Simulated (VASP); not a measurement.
# TaNi₃: relaxed cell and band gap, by functional

TaNi₃, Fmmm (no. 69), 4 atoms in the cell.

| Functional | Volume (Å³/atom) | Change from the starting volume (fraction) | Gap, path and mesh (eV) | Moment (μB/cell) | Time (s) |
|---|---|---|---|---|---|
| AM05 | 11.85 | -0.015 | 0.00 | 0.00 | 478 |
| BLYP | 12.94 | 0.075 | 0.00 | 0.00 | 783 |

## Input of the first row

INCAR.step1:
```
SYSTEM = TaNi3
ALGO     = Normal         ! electronic algorithm
EDIFF    = 1E-7           ! SCF threshold, eV
EDIFFG   = -0.005         ! ionic threshold
ENCUT    = 600            ! plane-wave cutoff, eV
GGA      = AM             ! functional
GGA_COMPAT= .False.      
IBRION   = 2              ! ionic algorithm
ISIF     = 3              ! what is computed and relaxed
ISMEAR   = 1              ! smearing method
ISPIN    = 2              ! spin polarisation
KPAR     = 4            
LASPH    = .True.         ! aspherical terms in the spheres
LCHARG   = .False.        ! write CHGCAR
LMAXMIX  = 4              ! l up to which the mixer works
LORBIT   = 11             ! projections on sites
LREAL    = .False.        ! projectors in reciprocal space
LWAVE    = .False.        ! write WAVECAR
MAGMOM   = 0 1 1 1        ! initial moments
NELM     = 150            ! most SCF steps
NSW      = 60             ! ionic steps
PREC     = Accurate       ! precision mode
SIGMA    = 0.1            ! smearing width, eV
```

INCAR.step2, as INCAR.step1 but for:
```
- NSW = 60
+ NSW = 40
```

INCAR.step3, as INCAR.step2 but for:
```
- EDIFFG = -0.005
- IBRION = 2
- ISIF = 3
- NSW = 40
+ ISIF = 2
+ NBANDS = 32
```

KPOINTS:
```
k-points
0
Gamma
  8 8 8
```

KPOINTS_OPT:
```
path GYCDXGZD1HC,C1Z,XH1,HY,LG
8
line-mode
reciprocal
 0.0000000000  0.0000000000  0.0000000000  G
 0.5000000000  0.0000000000  0.5000000000  Y

 0.5000000000  0.0000000000  0.5000000000  Y
 0.5000000000  0.1190508466  0.6190508466  C

 0.5000000000  0.1190508466  0.6190508466  C
 0.1176257544  0.5000000000  0.6176257544  D

 0.1176257544  0.5000000000  0.6176257544  D
 0.0000000000  0.5000000000  0.5000000000  X

 0.0000000000  0.5000000000  0.5000000000  X
 0.0000000000  0.0000000000  0.0000000000  G

 0.0000000000  0.0000000000  0.0000000000  G
 0.5000000000  0.5000000000  0.0000000000  Z

[... 5 lines left out ...]

 0.7519720331  0.2519720331  0.5000000000  H
 0.5000000000  0.1190508466  0.6190508466  C

 0.5000000000  0.8809491534  0.3809491534  C1
 0.5000000000  0.5000000000  0.0000000000  Z

 0.0000000000  0.5000000000  0.5000000000  X
 0.2480279669  0.7480279669  0.5000000000  H1

 0.7519720331  0.2519720331  0.5000000000  H
 0.5000000000  0.0000000000  0.5000000000  Y

 0.5000000000  0.5000000000  0.5000000000  L
 0.0000000000  0.0000000000  0.0000000000  G
```

POSCAR.step1:
```
TaNi3
1.0
    0.0000000000      2.5511481569      3.7045443348
    2.5463897099      0.0000000000      3.7045443348
    2.5463897099      2.5511481569      0.0000000000
Ta Ni
1 3
Direct
    0.0000000000      0.0000000000      0.0000000000
    0.7500000000      0.7500000000      0.7500000000
    0.2500000000      0.2500000000      0.2500000000
    0.5000000000      0.5000000000      0.5000000000
```

Commands (each step's output is kept before the next begins):
```
cat potpaw_PBE.64/Ta_pv/POTCAR potpaw_PBE.64/Ni/POTCAR > POTCAR
cp INCAR.step1 INCAR
cp POSCAR.step1 POSCAR
mpirun -np 4 vasp_std > vasp.out
cp CONTCAR POSCAR
rm WAVECAR CHG
cp INCAR.step2 INCAR
mpirun -np 4 vasp_std > vasp.out
cp CONTCAR POSCAR
rm WAVECAR CHG
cp INCAR.step3 INCAR
mpirun -np 4 vasp_std > vasp.out
```

Changes of the last row against the first:
```
(all steps)
- GGA = AM
+ GGA = B5
+ ALDAX = 1.0
+ AGGAX = 1.0
+ AGGAC = 1.0
+ ALDAC = 0.0
```

VASP 6.6.1 took 478 s on 4 cores (AMD EPYC 9R45 (Zen 5)), a shared host.
